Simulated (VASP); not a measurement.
# AlIr (Pm-3m) in VASP: single point with PBEsol

Aim: the single point of AlIr with PBEsol.

Everything below comes from runs of VASP 6.6.1. Logs are shortened: lines on timing, memory, paths and dates and some standing lists are left out, and cuts for length are marked.

### Step 1. The crystal as given

Symmetry: Pm-3m, No. 221, cubic system. Conventional cell: a = 2.995 Å, b = 2.995 Å, c = 2.995 Å, α = 90.00°, β = 90.00°, γ = 90.00°. Al (site symmetry m-3m) has 8 Ir at 2.59 Å as nearest neighbours. Ir (site symmetry m-3m) is surrounded by 8 Al at 2.59 Å.

The cell comes from a database or a generator and needn't be the stable form of this composition.

### Step 2. Single point, PBEsol

The input, INCAR:

```
SYSTEM = AlIr
PREC     = Accurate       ! precision mode
ENCUT    = 520            ! plane-wave cutoff, eV
EDIFF    = 1E-6           ! SCF threshold, eV
ISMEAR   = 0              ! smearing method
SIGMA    = 0.05           ! smearing width, eV
LREAL    = .False.        ! projectors in reciprocal space
LASPH    = .True.         ! aspherical terms in the spheres
NELM     = 100            ! most SCF steps
ALGO     = Fast           ! electronic algorithm
ISIF     = 2              ! what is computed and relaxed
LWAVE    = .False.        ! write WAVECAR
LCHARG   = .False.        ! write CHGCAR
GGA      = PS             ! functional
NBANDS   = 13             ! bands
```

The input, KPOINTS:

```
Automatic mesh
0
Gamma
  12 12 12
  0 0 0
```

The input, POSCAR:

```
AlIr
1.0
    2.9945548500      0.0000000000      0.0000000000
    0.0000000000      2.9945548500      0.0000000000
    0.0000000000      0.0000000000      2.9945548500
Al Ir
1 1
Direct
    0.0000000000      0.0000000000      0.0000000000
    0.5000000000      0.5000000000      0.5000000000
```

Potentials or basis: VASP PAW PBE potentials, release 64 (Al, Ir).

Command:

```console
$ cat potpaw_PBE.64/Al/POTCAR potpaw_PBE.64/Ir/POTCAR > POTCAR
$ mpirun -np 1 vasp_std > vasp.out
```

OUTCAR:

```text
SYSTEM = AlIr
   PREC = Accurate
   ENCUT = 520
   EDIFF = 1E-6
   ISMEAR = 0
   LREAL = .False.
   LASPH = .True.
   NELM = 100
   ISIF = 2
   GGA = PS

 ion  position               nearest neighbor table
   1  0.000  0.000  0.000-   2 2.59   2 2.59   2 2.59   2 2.59   2 2.59   2 2.59   2 2.59   2 2.59

   2  0.500  0.500  0.500-   1 2.59   1 2.59   1 2.59   1 2.59   1 2.59   1 2.59   1 2.59   1 2.59

  LATTYP: Found a simple cubic cell.
 ALAT       =     2.9945548500

  Lattice vectors:

 A1 = (   2.9945548500,   0.0000000000,   0.0000000000)
 A2 = (   0.0000000000,   2.9945548500,   0.0000000000)
 A3 = (   0.0000000000,   0.0000000000,   2.9945548500)

Analysis of symmetry for initial positions (statically):
=====================================================================
 Subroutine PRICEL returns:
 Original cell was already a primitive cell.

 Routine SETGRP: Setting up the symmetry group for a
 simple cubic supercell.

 Subroutine GETGRP returns: Found 48 space group operations
 (whereof 48 operations were pure point group operations)
 out of a pool of 48 trial point group operations.

The static configuration has the point symmetry O_h .

Analysis of symmetry for dynamics (positions and initial velocities):
=====================================================================
 Subroutine PRICEL returns:
 Original cell was already a primitive cell.

 Routine SETGRP: Setting up the symmetry group for a
 simple cubic supercell.

 Subroutine GETGRP returns: Found 48 space group operations
 (whereof 48 operations were pure point group operations)
 out of a pool of 48 trial point group operations.

The dynamic configuration has the point symmetry O_h .

 Subroutine INISYM returns: Found 48 space group operations
 (whereof 48 operations are pure point group operations),
 and found     1 'primitive' translations

----------------------------------------------------------------------------------------

                                     Primitive cell

  volume of cell :      26.8532

  direct lattice vectors                    reciprocal lattice vectors
     2.994554850  0.000000000  0.000000000     0.333939450  0.000000000  0.000000000
     0.000000000  2.994554850  0.000000000     0.000000000  0.333939450  0.000000000
     0.000000000  0.000000000  2.994554850     0.000000000  0.000000000  0.333939450

  length of vectors
     2.994554850  2.994554850  2.994554850     0.333939450  0.333939450  0.333939450

  position of ions in fractional coordinates (direct lattice)
     0.000000000  0.000000000  0.000000000
     0.500000000  0.500000000  0.500000000

  ion indices of the primitive-cell ions
   primitive index   ion index
                 1           1
                 2           2

----------------------------------------------------------------------------------------

 KPOINTS: Automatic mesh

Automatic generation of k-mesh.
 Grid dimensions read from file:
 generate k-points for:   12   12   12

 Generating k-lattice:

  Cartesian coordinates                     Fractional coordinates (reciprocal lattice)
     0.027828288  0.000000000  0.000000000     0.083333333  0.000000000  0.000000000
     0.000000000  0.027828288  0.000000000     0.000000000  0.083333333  0.000000000
     0.000000000  0.000000000  0.027828288     0.000000000  0.000000000  0.083333333

  Length of vectors
     0.027828288  0.027828288  0.027828288

  Shift w.r.t. Gamma in fractional coordinates (k-lattice)
     0.000000000  0.000000000  0.000000000

 Subroutine IBZKPT returns following result:
 ===========================================

 Found     84 irreducible k-points:

 Following reciprocal coordinates:
            Coordinates               Weight
  0.000000  0.000000  0.000000      1.000000
  0.083333  0.000000  0.000000      6.000000
  0.166667  0.000000  0.000000      6.000000
  0.250000  0.000000  0.000000      6.000000
  0.333333  0.000000  0.000000      6.000000
  0.416667  0.000000  0.000000      6.000000
[... 16 lines left out ...]
  0.333333  0.333333  0.000000     12.000000
  0.416667  0.333333  0.000000     24.000000
 [... further k-points ...]
   k-points           NKPTS =     84   k-points in BZ     NKDIM =     84   number of bands    NBANDS=     13
   number of dos      NEDOS =    301   number of ions     NIONS =      2
   total plane-waves  NPLWV =  13824
   dimension x,y,z NGX =    24 NGY =   24 NGZ =   24
   dimension x,y,z NGXF=    48 NGYF=   48 NGZF=   48
   ions per type =               1   1
   NGX,Y,Z   is equivalent  to a cutoff of  13.32, 13.32, 13.32 a.u.
   NGXF,Y,Z  is equivalent  to a cutoff of  26.65, 26.65, 26.65 a.u.
 SYSTEM =  AlIr
   PREC   = accura    normal or accurate (medium, high low for compatibility)
   ISTART =      0    job   : 0-new  1-cont  2-samecut
   ICHARG =      2    charge: 1-file 2-atom 10-const
   ISPIN  =      1    spin polarized calculation?
   LNONCOLLINEAR =      F non collinear calculations
   LSORBIT =      F    spin-orbit coupling
   LASPH  =      T    aspherical Exc in radial PAW
   ENCUT  =  520.0 eV  38.22 Ry    6.18 a.u.   5.57  5.57  5.57*2*pi/ulx,y,z
   NELM   =    100;   NELMIN=  2; NELMDL= -5     # of ELM steps
   EDIFF  = 0.1E-05   stopping-criterion for ELM
   LREAL  =      F    real-space projection
   EDIFFG = 0.1E-04   stopping-criterion for IOM
   NSW    =      0    number of steps for IOM
   IBRION =     -1    ionic relax: 0-MD 1-quasi-New 2-CG
   NFREE  =      0    steps in history (QN), initial steepest desc. (CG)
   ISIF   =      2    stress and relaxation
   ISYM   =      2    0-nonsym 1-usesym 2-fastsym
   POTIM  = 0.5000    time-step for ionic-motion
   TEBEG  =    0.0;   TEEND  =   0.0 temperature during run
   PSTRESS=    0.0 pullay stress
   NELECT =      12.0000    total number of electrons
   NUPDOWN=      -1.0000    fix difference up-down
   EMIN   =  10.00;   EMAX   =-10.00  energy-range for DOS
   EFERMI =   0.00;   METHOD = LEGACY
   ISMEAR =     0;   SIGMA  =   0.05  broadening in eV -4-tet -1-fermi 0-gaus
   EFERMI_NEDOS =   21; number of points for ismear=-14 and -15
   IALGO  =     68    algorithm
   IMIX   =      4    mixing-type and parameters
     AMIX     =   0.40;   BMIX     =  1.00
     AMIX_MAG =   1.60;   BMIX_MAG =  1.00
  volume/ion in A,a.u.               =      13.43        90.61
  Fermi-wavevector in a.u.,A,eV,Ry     =   1.251612  2.365203 21.313962  1.566532
  Thomas-Fermi vector in A             =   2.385551
   LORBIT       =      0    0 simple, 1 ext, 2 COOP (PROOUT), +10 PAW based schemes
   GGA     = PS    functional components
   LHFCALC =     F    Hartree Fock is set to
   AEXX    =    0.0000 exact exchange contribution
   IVDW    =     0    specifies the selected vdW correction
   LEPSILON=     F    determine dielectric tensor
   LRPA    =     F    only Hartree local field effects (RPA)
 non-spin polarized calculation
 RMM-DIIS sequential band-by-band and
 Gauss-broadening in eV      SIGMA  =   0.05
  energy-cutoff  :      520.00
  volume of cell :       26.85
 maximum number of plane-waves:       739
 NGX is ok and might be reduce to    24
   NGX = 11   NGY = 11   NGZ = 11

 number of electron      12.0000000 magnetization

 Free energy of the ion-electron system (eV)
  ---------------------------------------------------
  ext. energy  EPLUGINS =         0.00000000
  ---------------------------------------------------
  free energy    TOTEN  =       -15.79747197 eV

  energy without entropy =      -15.79718896  energy(sigma->0) =      -15.79733046

 E-fermi :  10.7987     XC(G=0): -12.7295

 val. band max:       10.6946252262   @ k =   0.5000   0.4167   0.0833
 cond. band min:      10.8273001009   @ k =   0.4167   0.4167   0.0000
 fundamental gap:      0.1326748747
 Fermi energy:        10.7986866603

 k-point     1 :       0.0000    0.0000    0.0000
  band No.  band energies     occupation
      1      -1.5500      2.00000
      2       4.8850      2.00000
      3       4.8850      2.00000
      4       8.9537      2.00000
      5       8.9537      2.00000
      6       8.9537      2.00000
      7      15.0125      0.00000
      8      15.0125      0.00000
      9      15.0125      0.00000
     10      20.6258      0.00000
     11      20.6258      0.00000
     12      22.2665      0.00000
     13      29.1479      0.00000

 k-point     2 :       0.0833    0.0000    0.0000
  band No.  band energies     occupation
      1      -1.4099      2.00000
      2       4.9312      2.00000
      3       4.9410      2.00000
      4       8.7716      2.00000
      5       8.7716      2.00000
      6       8.9719      2.00000
      7      14.3314      0.00000
      8      15.2973      0.00000
      9      15.2973      0.00000
     10      20.2706      0.00000
     11      21.0088      0.00000
     12      22.8556      0.00000
     13      28.7263      0.00000

 k-point     3 :       0.1667    0.0000    0.0000
  band No.  band energies     occupation
      1      -0.9988      2.00000
      2       5.0571      2.00000
      3       5.0615      2.00000
      4       8.3338      2.00000
      5       8.3338      2.00000
      6       9.0221      2.00000
      7      13.0049      0.00000
      8      16.0423      0.00000
      9      16.0423      0.00000
     10      19.4116      0.00000
     11      21.4041      0.00000
     12      24.6685      0.00000
     13      27.4658      0.00000
[... 305 lines left out ...]
 k-point    23 :       0.3333    0.3333    0.0000
  band No.  band energies     occupation
      1       2.1168      2.00000
      2       4.4277      2.00000
      3       6.5260      2.00000
      4       6.9507      2.00000
      5       7.6377      2.00000
      6       7.8100      2.00000
      7      11.6132      0.00000
      8      13.8190      0.00000
      9      17.5151      0.00000
     10      20.3585      0.00000
     11      21.7786      0.00000
     12      23.8766      0.00000
     13      25.1165      0.00000

 k-point    24 :       0.4167    0.3333    0.0000
  band No.  band energies     occupation
      1       2.6315      2.00000
      2       4.2147      2.00000
      3       6.7525      2.00000
      4       7.1669      2.00000
      5       7.4405      2.00000
      6       7.8130      2.00000
      7      11.0967      0.00000
      8      13.9808      0.00000
      9      16.8228      0.00000
     10      20.4222      0.00000
     11      21.5273      0.00000
     12      24.3514      0.00000
     13      24.8501      0.00000

 [... further k-points ...]

------------------------ aborting loop because EDIFF is reached ----------------------------------------

  FORCE on cell =-STRESS in cart. coord.  units (eV):
  Direction    XX          YY          ZZ          XY          YZ          ZX
  --------------------------------------------------------------------------------------
  -------------------------------------------------------------------------------------
  Total       -0.1597358     -0.1597358     -0.1597358      0.0000000     -0.0000000      0.0000000
  in kB       -9.5305089     -9.5305089     -9.5305089      0.0000000     -0.0000000      0.0000000
  external PRESSURE =      -9.5305089 kB  Pullay stress =       0.0000000 kB

 VOLUME and BASIS-vectors are now :
 -----------------------------------------------------------------------------
  energy-cutoff  :      520.00
  volume of cell :       26.85
      direct lattice vectors                 reciprocal lattice vectors
     2.994554850  0.000000000  0.000000000     0.333939450  0.000000000  0.000000000
     0.000000000  2.994554850  0.000000000     0.000000000  0.333939450  0.000000000
     0.000000000  0.000000000  2.994554850     0.000000000  0.000000000  0.333939450

 POSITION                                       TOTAL-FORCE (eV/Angst)
 -----------------------------------------------------------------------------------
      0.00000      0.00000      0.00000         0.000000      0.000000      0.000000
      1.49728      1.49728      1.49728         0.000000      0.000000      0.000000
 -----------------------------------------------------------------------------------
    total drift:                                0.000000     -0.000000     -0.000000

  FREE ENERGIE OF THE ION-ELECTRON SYSTEM (eV)
  ---------------------------------------------------
  free  energy   TOTEN  =       -15.7974719660 eV

  energy  without entropy=      -15.7971889616  energy(sigma->0) =      -15.79733046
```

Run time: 12 s. Hardware: 1 thread of Intel Xeon Platinum 8488C (Sapphire Rapids), shared host; peak memory 0.16 GiB.

Results:

```
Free energy            : -15.7975 eV
Pressure               : -1.0 GPa
Band gap on the k mesh : none (metal or under the smearing width)
```

Levels at points of the mesh, in eV from the Fermi level:
```tsv
k point	band 2	band 3	band 4	band 5	band 6	band 7	band 8	band 9	band 10	band 11
(0.00, 0.00, 0.00)	-5.91	-5.91	-1.84	-1.84	-1.84	4.21	4.21	4.21	9.83	9.83
(0.50, 0.00, 0.00)	-7.36	-5.13	-3.78	-3.78	-1.56	0.19	5.90	9.09	9.09	11.52
(0.50, 0.50, 0.00)	-5.81	-3.33	-3.33	-3.31	-3.31	-0.31	2.15	5.09	9.03	12.69
(0.50, 0.50, 0.50)	-6.82	-6.82	-0.20	-0.20	1.02	1.93	1.93	1.93	6.42	7.59
```

Caveat: the PAW data sets were made with another functional, which shifts forces and pressure a little.
